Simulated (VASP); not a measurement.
# Lattice of PbAu2 across functionals and dispersion corrections, part 2 of 3

How close do the usual functionals, with and without dispersion, come to the cell of PbAu2? The start is a cell from a database of measured crystal structures.

VASP 6.6.1, plane waves and PAW; the level of theory is named at each step.

So far. Step 2 (Relaxation with LDA): It ends with forces that vanish by symmetry and a pressure of -0.01 GPa. The volume lies -1.4 % from that of the database's start, which holds the thermal and zero-point expansion of its experiment. The conventional cell has a = 7.890 Å.

The database entry behind the starting cell is an old determination (1934), so it need not match the best structure at ambient conditions.

### Step 3. Relaxation with PBEsol

This step: PBEsol; plane waves and PAW (Pb_d, Au) (VASP 6.6.1).

PBEsol restores the gradient expansion of exchange and is tuned for the cells of solids.

Contents of INCAR:

```
SYSTEM = PbAu2
PREC = Accurate
ENCUT = 520
EDIFF = 1E-06
NELM = 100
ISMEAR = -1
SIGMA = 0.05
LREAL = .FALSE.
ALGO = Normal
GGA = PS
NBANDS = 44
LASPH = .TRUE.
LORBIT = 11
LWAVE = .FALSE.
LCHARG = .FALSE.
KPAR = 4
IBRION = 2
NSW = 60
ISIF = 3
EDIFFG = -0.01
```

Contents of POSCAR:

```
PbAu2
1.0
    0.0000000000      3.9635000000      3.9635000000
    3.9635000000      0.0000000000      3.9635000000
    3.9635000000      3.9635000000      0.0000000000
Pb Au
2 4
Direct
    0.0000000000      0.0000000000      0.0000000000
    0.2500000000      0.2500000000      0.2500000000
    0.6250000000      0.6250000000      0.6250000000
    0.1250000000      0.6250000000      0.6250000000
    0.6250000000      0.6250000000      0.1250000000
    0.6250000000      0.1250000000      0.6250000000
```

Contents of KPOINTS:

```
Automatic mesh
0
Gamma
4 4 4
0 0 0
```

Potentials, in the order of the species: Pb_d and Au (PBE family, release 64).

On the command line:

```bash
$ mpirun -np 4 vasp_std
```

The program printed:

```text
[banner, memory and clock lines left out]
running    4 mpi-ranks, on    1 nodes
 distrk:  each k-point on    1 cores,    4 groups
 distr:  one band on    1 cores,    1 groups

 POSCAR found type information on POSCAR PbAu
 POSCAR found :  2 types and       6 ions
 [... a notice as in an earlier step ...]

 LDA part: xc-table for (Slater+PW92), standard interpolation
 POSCAR, INCAR and KPOINTS ok, starting setup
 FFT: planning ... GRIDC
 FFT: planning ... GRID_SOFT
 FFT: planning ... GRID
 WAVECAR not read
 entering main loop
       N       E                     dE             d eps       ncg     rms          rms(c)
DAV:   1     0.778357733824E+03    0.77836E+03   -0.34173E+04   704   0.185E+03
DAV:   2     0.588054471866E+02   -0.71955E+03   -0.69350E+03   744   0.492E+02
DAV:   3    -0.216441808837E+02   -0.80450E+02   -0.76614E+02   764   0.177E+02
DAV:   4    -0.254869355595E+02   -0.38428E+01   -0.37941E+01   872   0.365E+01
DAV:   5    -0.256286914041E+02   -0.14176E+00   -0.14169E+00   948   0.754E+00    0.155E+01
DAV:   6    -0.240548052610E+02    0.15739E+01   -0.60317E+00   792   0.134E+01    0.108E+01
DAV:   7    -0.239834582290E+02    0.71347E-01   -0.26161E-01   860   0.315E+00    0.565E+00
DAV:   8    -0.239571578241E+02    0.26300E-01   -0.75926E-02   940   0.165E+00    0.427E-01
DAV:   9    -0.239557355603E+02    0.14223E-02   -0.72319E-03   920   0.745E-01    0.131E-01
DAV:  10    -0.239555979825E+02    0.13758E-03   -0.11481E-03   940   0.252E-01    0.253E-02
DAV:  11    -0.239556036515E+02   -0.56690E-05   -0.35743E-05   884   0.433E-02    0.498E-03
DAV:  12    -0.239556036724E+02   -0.20919E-07   -0.18097E-06   508   0.856E-03
   1 F= -.23955604E+02 E0= -.23950574E+02  d E =-.239556E+02
 curvature:   0.00 expect dE= 0.000E+00 dE for cont linesearch  0.000E+00
 trial: gam= 0.00000 g(F)=  0.354E-47 g(S)=  0.136E-01 ort = 0.000E+00 (trialstep = 0.100E+01)
 search vector abs. value=  0.136E-01
 bond charge predicted
       N       E                     dE             d eps       ncg     rms          rms(c)
DAV:   1    -0.242426108073E+02   -0.28701E+00   -0.67455E+00   768   0.238E+01    0.320E+00
DAV:   2    -0.239746859947E+02    0.26792E+00   -0.74863E-01   768   0.694E+00    0.130E+00
DAV:   3    -0.239572578166E+02    0.17428E-01   -0.58980E-02   852   0.202E+00    0.821E-01
DAV:   4    -0.239553492103E+02    0.19086E-02   -0.14567E-02   972   0.104E+00    0.155E-01
DAV:   5    -0.239553448761E+02    0.43341E-05   -0.22821E-03   876   0.366E-01    0.126E-01
DAV:   6    -0.239552414193E+02    0.10346E-03   -0.51673E-04   764   0.128E-01    0.100E-02
DAV:   7    -0.239552428626E+02   -0.14433E-05   -0.23140E-05   896   0.302E-02    0.448E-03
DAV:   8    -0.239552431729E+02   -0.31027E-06   -0.84289E-07   408   0.915E-03
   2 F= -.23955243E+02 E0= -.23949440E+02  d E =0.360500E-03
 trial-energy change:    0.000360  1 .order    0.000213   -0.013615    0.014041
 step:   0.4843(harm=  0.4923)  dis= 0.00000  next Energy=   -23.958884 (dE=-0.328E-02)
 bond charge predicted
       N       E                     dE             d eps       ncg     rms          rms(c)
DAV:   1    -0.240359523914E+02   -0.80710E-01   -0.17713E+00   764   0.120E+01    0.163E+00
DAV:   2    -0.239637970773E+02    0.72155E-01   -0.20708E-01   768   0.364E+00    0.625E-01
DAV:   3    -0.239592858480E+02    0.45112E-02   -0.15658E-02   856   0.105E+00    0.375E-01
DAV:   4    -0.239588792733E+02    0.40657E-03   -0.36654E-03   984   0.515E-01    0.790E-02
DAV:   5    -0.239589122825E+02   -0.33009E-04   -0.53475E-04   940   0.190E-01    0.608E-02
DAV:   6    -0.239588899439E+02    0.22339E-04   -0.13054E-04   856   0.710E-02    0.391E-03
DAV:   7    -0.239588900334E+02   -0.89583E-07   -0.56935E-06   696   0.143E-02
   3 F= -.23958890E+02 E0= -.23953523E+02  d E =-.328636E-02
 curvature:  -0.25 expect dE=-0.658E-10 dE for cont linesearch -0.658E-10
 trial: gam= 0.00000 g(F)=  0.129E-47 g(S)=  0.268E-09 ort =-0.191E-05 (trialstep = 0.897E+00)
 search vector abs. value=  0.368E-09
 reached required accuracy - stopping structural energy minimisation
```

Wall time 19 s (4 MPI ranks of Intel Xeon 6975P-C (Granite Rapids), shared host); peak memory 1.1 GiB; 75 s of CPU time.

OUTCAR, selected parts (step 3):

```text
 Found      8 irreducible k-points:

   NELECT =      72.0000    total number of electrons

 E-fermi :   8.3140

 k-point     1 :       0.0000    0.0000    0.0000
  band No.  band energies     occupation
    ...
     32       6.9266      2.00000
     33       6.9266      2.00000
     34       7.4118      2.00000
     35       7.4118      2.00000
     36       7.4118      2.00000
     37       8.7596      0.00027
     38       9.7511      0.00000
     39       9.7511      0.00000
     40       9.7511      0.00000
     41      11.2339      0.00000
    ...

 k-point     2 :       0.2500    0.0000    0.0000
  band No.  band energies     occupation
    ...
     32       5.9790      2.00000
     33       6.9265      2.00000
     34       6.9973      2.00000
     35       7.7270      1.99998
     36       7.7270      1.99998
     37       8.7259      0.00053
     38       9.5176      0.00000
     39       9.5176      0.00000
     40      11.3446      0.00000
     41      11.3446      0.00000
    ...

  Total       -0.0001053     -0.0001053     -0.0001053      0.0000000      0.0000000     -0.0000000
  in kB       -0.0013431     -0.0013431     -0.0013431      0.0000000      0.0000000     -0.0000000
  external PRESSURE =      -0.0013431 kB  Pullay stress =       0.0000000 kB

  energy-cutoff  :      520.00
  volume of cell :      125.62
      direct lattice vectors                 reciprocal lattice vectors
    -0.000000000  3.975095340  3.975095340    -0.125783147  0.125783147  0.125783147
     3.975095340  0.000000000  3.975095340     0.125783147 -0.125783147  0.125783147
     3.975095340  3.975095340 -0.000000000     0.125783147  0.125783147 -0.125783147

 POSITION                                       TOTAL-FORCE (eV/Angst)
 -----------------------------------------------------------------------------------
      0.00000      0.00000      0.00000         0.000000      0.000000      0.000000
      1.98755      1.98755      1.98755        -0.000000     -0.000000     -0.000000
      4.96887      4.96887      4.96887         0.000000      0.000000     -0.000000
      4.96887      2.98132      2.98132         0.000000      0.000000     -0.000000
      2.98132      2.98132      4.96887         0.000000      0.000000     -0.000000
      2.98132      4.96887      2.98132         0.000000      0.000000     -0.000000
 -----------------------------------------------------------------------------------
    total drift:                                0.000000      0.000000      0.000000

  FREE ENERGIE OF THE ION-ELECTRON SYSTEM (eV)
  ---------------------------------------------------
  free  energy   TOTEN  =       -23.9588900334 eV

  energy  without entropy=      -23.9481554037  energy(sigma->0) =      -23.95352272

 total charge
# of ion       s       p       d       tot
------------------------------------------
    1        1.411   0.661   9.825  11.897
    2        1.411   0.661   9.825  11.897
    3        0.590   0.337   8.735   9.662
    4        0.590   0.337   8.735   9.662
    5        0.590   0.337   8.735   9.662
    6        0.590   0.337   8.735   9.662
--------------------------------------------------
tot          5.182   2.669  54.591  62.442

[... 9 parts as in an earlier step ...]

[... 5 further parts left out ...]
```

CONTCAR:

```
PbAu2
   1.00000000000000
    -0.0000000000000000    3.9750953399134210    3.9750953399134210
     3.9750953399134210    0.0000000000000000    3.9750953399134210
     3.9750953399134210    3.9750953399134210   -0.0000000000000000
  Pb              Au
     2     4
Direct
     0.0000000000000000    0.0000000000000000    0.0000000000000000
     0.2500000000000000    0.2500000000000000    0.2500000000000000
     0.6250000000000000    0.6250000000000000    0.6250000000000000
     0.1250000000000000    0.6250000000000000    0.6250000000000000
     0.6250000000000000    0.6250000000000000    0.1250000000000000
     0.6250000000000000    0.1250000000000000    0.6250000000000000
```

The PAW data sets were made with PBE, which is usual practice but a small mismatch for other functionals.

Relaxation path:

| step | energy less that of the first step (eV) | largest force (eV/Å) | pressure (GPa) | volume (Å³) |
| --- | --- | --- | --- | --- |
| 1 | 0.0000 | 0.0000 | 0.97 | 124.53 |
| 2 | 0.0004 | 0.0000 | -0.98 | 126.80 |
| 3 | -0.0033 | 0.0000 | 0.00 | 125.62 |

| conventional cell, symmetrised | before | after | change |
| --- | --- | --- | --- |
| a (Å) | 7.927 | 7.950 | +0.3 % |
| b (Å) | 7.927 | 7.950 | +0.3 % |
| c (Å) | 7.927 | 7.950 | +0.3 % |
| volume (Å³/atom) | 20.75 | 20.94 | +0.9 % |

Final coordinates:

```cif
data_structure
_symmetry_space_group_name_H-M 'P 1'
_symmetry_Int_Tables_number 1
_cell_length_a 5.6216
_cell_length_b 5.6216
_cell_length_c 5.6216
_cell_angle_alpha 60.000
_cell_angle_beta 60.000
_cell_angle_gamma 60.000
_cell_volume 125.62
loop_
_atom_site_label
_atom_site_type_symbol
_atom_site_fract_x
_atom_site_fract_y
_atom_site_fract_z
_atom_site_occupancy
Pb1 Pb 0.00000 0.00000 0.00000 1
Pb2 Pb 0.25000 0.25000 0.25000 1
Au3 Au 0.62500 0.62500 0.62500 1
Au4 Au 0.12500 0.62500 0.62500 1
Au5 Au 0.62500 0.62500 0.12500 1
Au6 Au 0.62500 0.12500 0.62500 1
```

This step gave:

- free energy (TOTEN): -23.96 eV
- energy at zero smearing: -23.95 eV
- Fermi energy: 8.314 eV
- pressure: -1.34e-4 GPa
- SCF cycles over all ionic steps: 27
- gap on the k-mesh: 0.2768 eV
- least direct gap on the k-mesh: 0.3290 eV

It ends at 20.94 Å³/atom, +0.9 % from the start, with 0.00 GPa left. The conventional cell has a = 7.950 Å.

### Step 4. Relaxation with r2SCAN

This step: r2SCAN; plane waves and PAW (Pb_d, Au) (VASP 6.6.1).

r2SCAN adds the kinetic-energy density, costs more than a GGA and is run with LASPH.

INCAR, as its differences from that of step 3:

```diff
@@ -9,5 +9,5 @@
 ALGO = Normal
-GGA = PS
+METAGGA = R2SCAN
+LASPH = .TRUE.
 NBANDS = 44
-LASPH = .TRUE.
 LORBIT = 11
```

POSCAR is that of step 3.

KPOINTS is that of step 3.

On the command line:

```bash
$ mpirun -np 4 vasp_std
```

The program printed:

```text
[banner, memory and clock lines left out]
running    4 mpi-ranks, on    1 nodes
[...]
[... a notice as in an earlier step ...]

 LDA part: xc-table for (None), standard interpolation
 POSCAR, INCAR and KPOINTS ok, starting setup
[...]
entering main loop
       N       E                     dE             d eps       ncg     rms          rms(c)
DAV:   1     0.491259814142E+03    0.49126E+03   -0.35068E+04   704   0.190E+03
DAV:   2    -0.248073536197E+03   -0.73933E+03   -0.71276E+03   736   0.504E+02
DAV:   3    -0.334034324493E+03   -0.85961E+02   -0.81966E+02   768   0.185E+02
DAV:   4    -0.338220115918E+03   -0.41858E+01   -0.41295E+01   884   0.386E+01
[...]
DAV:  12    -0.315131238845E+03   -0.79332E-05   -0.57922E-05   968   0.448E-02    0.137E-02
DAV:  13    -0.315131231255E+03    0.75900E-05   -0.26159E-05   748   0.364E-02    0.325E-03
DAV:  14    -0.315131231111E+03    0.14477E-06   -0.13276E-06   420   0.101E-02
   1 F= -.31513123E+03 E0= -.31512646E+03  d E =-.315131E+03
[...]
2 F= -.31514037E+03 E0= -.31512822E+03  d E =-.913697E-02
 trial-energy change:   -0.009137  1 .order   -0.029281   -0.341338    0.282776
 step:   0.4985(harm=  0.5469)  dis= 0.00000  next Energy=  -315.213814 (dE=-0.826E-01)
[...]
N       E                     dE             d eps       ncg     rms          rms(c)
DAV:   1    -0.316958770273E+03   -0.18184E+01   -0.40228E+01   764   0.554E+01    0.783E+00
DAV:   2    -0.315290009217E+03    0.16688E+01   -0.50891E+00   780   0.178E+01    0.267E+00
DAV:   3    -0.315220764365E+03    0.69245E-01   -0.34036E-01   840   0.474E+00    0.158E+00
DAV:   4    -0.315211599094E+03    0.91653E-02   -0.84137E-02   976   0.248E+00    0.528E-01
DAV:   5    -0.315212538580E+03   -0.93949E-03   -0.50929E-03   840   0.575E-01    0.167E-01
DAV:   6    -0.315212621613E+03   -0.83032E-04   -0.68107E-04   884   0.184E-01    0.275E-02
DAV:   7    -0.315212606756E+03    0.14857E-04   -0.55069E-05   924   0.521E-02    0.220E-02
DAV:   8    -0.315212612224E+03   -0.54679E-05   -0.97692E-06   644   0.171E-02    0.698E-03
DAV:   9    -0.315212612508E+03   -0.28420E-06   -0.13811E-06   480   0.710E-03
   3 F= -.31521261E+03 E0= -.31520468E+03  d E =-.813814E-01
[...]
reached required accuracy - stopping structural energy minimisation
```

It took 71 s on 4 MPI ranks; peak memory 1.2 GiB.

OUTCAR, selected parts (step 4):

```text
  Total       -0.0266041     -0.0266041     -0.0266041     -0.0000000     -0.0000000      0.0000000
  in kB       -0.3272614     -0.3272614     -0.3272614     -0.0000000     -0.0000000      0.0000000
  external PRESSURE =      -0.3272614 kB  Pullay stress =       0.0000000 kB

 POSITION                                       TOTAL-FORCE (eV/Angst)
 -----------------------------------------------------------------------------------
      0.00000      0.00000      0.00000        -0.000000     -0.000000     -0.000000
      2.01163      2.01163      2.01163         0.000000      0.000000      0.000000
      5.02908      5.02908      5.02908         0.000000     -0.000000     -0.000000
      5.02908      3.01745      3.01745         0.000000     -0.000000     -0.000000
      3.01745      3.01745      5.02908         0.000000     -0.000000     -0.000000
      3.01745      5.02908      3.01745         0.000000     -0.000000     -0.000000
 -----------------------------------------------------------------------------------
    total drift:                                0.000000      0.000000      0.000000

  FREE ENERGIE OF THE ION-ELECTRON SYSTEM (eV)
  ---------------------------------------------------
  free  energy   TOTEN  =      -315.2126125078 eV

  energy  without entropy=     -315.1967388947  energy(sigma->0) =     -315.20467570

[... 2 parts as in an earlier step ...]

[... 2 further parts left out ...]
[key lines of the parts left out:]
E-fermi :   7.9197
```

Step by step:

| step | energy less that of the first step (eV) | largest force (eV/Å) | pressure (GPa) | volume (Å³) |
| --- | --- | --- | --- | --- |
| 1 | 0.0000 | 0.0000 | 4.84 | 124.53 |
| 2 | -0.0091 | 0.0000 | -3.67 | 136.17 |
| 3 | -0.0814 | 0.0000 | -0.03 | 130.25 |

| conventional cell, symmetrised | before | after | change |
| --- | --- | --- | --- |
| a (Å) | 7.927 | 8.047 | +1.5 % |
| b (Å) | 7.927 | 8.047 | +1.5 % |
| c (Å) | 7.927 | 8.047 | +1.5 % |
| volume (Å³/atom) | 20.75 | 21.71 | +4.6 % |

Final coordinates:

```xyz
6
Lattice="0.0000 4.0233 4.0233 4.0233 0.0000 4.0233 4.0233 4.0233 0.0000" Properties=species:S:1:pos:R:3 pbc="T T T"
Pb    0.0000    0.0000    0.0000
Pb    2.0116    2.0116    2.0116
Au    5.0291    5.0291    5.0291
Au    5.0291    3.0174    3.0174
Au    3.0174    3.0174    5.0291
Au    3.0174    5.0291    3.0174
```

It ends at 21.71 Å³/atom, +4.6 % from the start, with -0.03 GPa left. The conventional cell has a = 8.047 Å.

### Step 5. Relaxation with r2SCAN + rVV10

This step: r2SCAN with rVV10; plane waves and PAW (Pb_d, Au) (VASP 6.6.1).

LUSE_VDW switches on a nonlocal correlation term for dispersion.

INCAR, as its differences from that of step 4:

```diff
@@ -10,2 +10,6 @@
 METAGGA = R2SCAN
+LUSE_VDW = .TRUE.
+IVDW_NL = 2
+BPARAM = 11.95
+CPARAM = 0.0093
 LASPH = .TRUE.
```

POSCAR is that of step 4.

KPOINTS is that of step 4.

On the command line:

```bash
$ mpirun -np 4 vasp_std
```

The program printed:

```text
[banner, memory and clock lines left out]
running    4 mpi-ranks, on    1 nodes
[...]
|                                                                             |
|               ----> ADVICE to this user running VASP <----                  |
|                                                                             |
|     You have switched on vdW-DFT.                                           |
|     This routine was written and supplied by Jiri Klimes. We recommend      |
|     that you carefully read and cite the following publications:            |
|       J. Klimes, D.R. Bowler, A. Michelides                                 |
|          J. Phys.: Cond Matt. 22 022201 (2010)                              |
|       J. Klimes, D.R. Bowler, A. Michelides                                 |
|          Phys. Rev. B. 83, 195131 (2011)                                    |
|     and references therein.                                                 |
|                                                                             |

[...]
DAV:   7    -0.313605912446E+03    0.10240E-04   -0.28934E-05   928   0.384E-02    0.161E-02
Total rVV10 correction in eV:      1.5966972    82.3488226
Total rVV10 correction in eV:      1.5966972    82.3488226
Total rVV10 correction in eV:      1.5966972    82.3488226
Total rVV10 correction in eV:      1.5966972    82.3488226
DAV:   8    -0.313605913708E+03   -0.12623E-05   -0.42112E-06   612   0.112E-02    0.547E-03
Total rVV10 correction in eV:      1.5966897    82.3488226
Total rVV10 correction in eV:      1.5966897    82.3488226
Total rVV10 correction in eV:      1.5966897    82.3488226
Total rVV10 correction in eV:      1.5966897    82.3488226
DAV:   9    -0.313605913473E+03    0.23472E-06   -0.77345E-07   384   0.544E-03
Total rVV10 correction in eV:      1.5966811    82.3488226
Total rVV10 correction in eV:      1.5966811    82.3488226
Total rVV10 correction in eV:      1.5966811    82.3488226
Total rVV10 correction in eV:      1.5966811    82.3488226
Total rVV10 correction in eV:      1.5966833    82.3488226
Total rVV10 correction in eV:      1.5966833    82.3488226
Total rVV10 correction in eV:      1.5966833    82.3488226
Total rVV10 correction in eV:      1.5966833    82.3488226
   3 F= -.31360591E+03 E0= -.31359953E+03  d E =-.375084E-01
[...]
reached required accuracy - stopping structural energy minimisation
```

Elapsed: 4 min, on 4 MPI ranks; peak memory 2.2 GiB; 16 min of CPU time.

Parts of OUTCAR (step 5):

```text
  Total       -0.0083123     -0.0083123     -0.0083123      0.0000000     -0.0000000      0.0000000
  in kB       -0.1038057     -0.1038057     -0.1038057      0.0000000     -0.0000000      0.0000000
  external PRESSURE =      -0.1038057 kB  Pullay stress =       0.0000000 kB

 POSITION                                       TOTAL-FORCE (eV/Angst)
 -----------------------------------------------------------------------------------
      0.00000     -0.00000      0.00000        -0.000000     -0.000000     -0.000000
      2.00154      2.00154      2.00154         0.000000      0.000000      0.000000
      5.00384      5.00384      5.00384         0.000000      0.000000     -0.000000
      5.00384      3.00230      3.00230         0.000000      0.000000     -0.000000
      3.00230      3.00230      5.00384         0.000000      0.000000     -0.000000
      3.00230      5.00384      3.00230         0.000000      0.000000     -0.000000
 -----------------------------------------------------------------------------------
    total drift:                                0.000000      0.000000      0.000000

  FREE ENERGIE OF THE ION-ELECTRON SYSTEM (eV)
  ---------------------------------------------------
  free  energy   TOTEN  =      -313.6059134733 eV

  energy  without entropy=     -313.5931452591  energy(sigma->0) =     -313.59952937

[... 2 parts as in an earlier step ...]

[... 2 further parts left out ...]
[key lines of the parts left out:]
E-fermi :   8.1095
```

Relaxation path:

| step | energy less that of the first step (eV) | largest force (eV/Å) | pressure (GPa) | volume (Å³) |
| --- | --- | --- | --- | --- |
| 1 | 0.0000 | 0.0000 | 3.32 | 124.53 |
| 2 | 0.0024 | 0.0000 | -2.95 | 132.44 |
| 3 | -0.0375 | 0.0000 | -0.01 | 128.30 |

| conventional cell, symmetrised | before | after | change |
| --- | --- | --- | --- |
| a (Å) | 7.927 | 8.006 | +1.0 % |
| b (Å) | 7.927 | 8.006 | +1.0 % |
| c (Å) | 7.927 | 8.006 | +1.0 % |
| volume (Å³/atom) | 20.75 | 21.38 | +3.0 % |

Final coordinates:

```xyz
6
Lattice="0.0000 4.0031 4.0031 4.0031 0.0000 4.0031 4.0031 4.0031 0.0000" Properties=species:S:1:pos:R:3 pbc="T T T"
Pb    0.0000    0.0000    0.0000
Pb    2.0015    2.0015    2.0015
Au    5.0038    5.0038    5.0038
Au    5.0038    3.0023    3.0023
Au    3.0023    3.0023    5.0038
Au    3.0023    5.0038    3.0023
```

It ends at 21.38 Å³/atom, +3.0 % from the start, with -0.01 GPa left. The conventional cell has a = 8.006 Å. Against plain r2SCAN, the dispersion term moves a by -0.5 %.

(Continued in part 3 of 3.)

[Lines on the potential files, build, host, timing and source positions are cut from VASP's logs without a mark.]

[Logs are printed without paths, hosts, clocks, repeated set-up lines and the standing remarks that a program may print on its own settings, such as how far it seeks lower states.]

[Hosts, paths, dates, database ids (printed as entryN), source tags and the programs' standing remarks are cut or masked in the printed files.]

[A measured line is paired with the nearest computed mode of its activity, which favours agreement.]

[In band tables of VASP the shares of atoms and orbitals are scaled to a sum of 1 inside the atoms' spheres.]
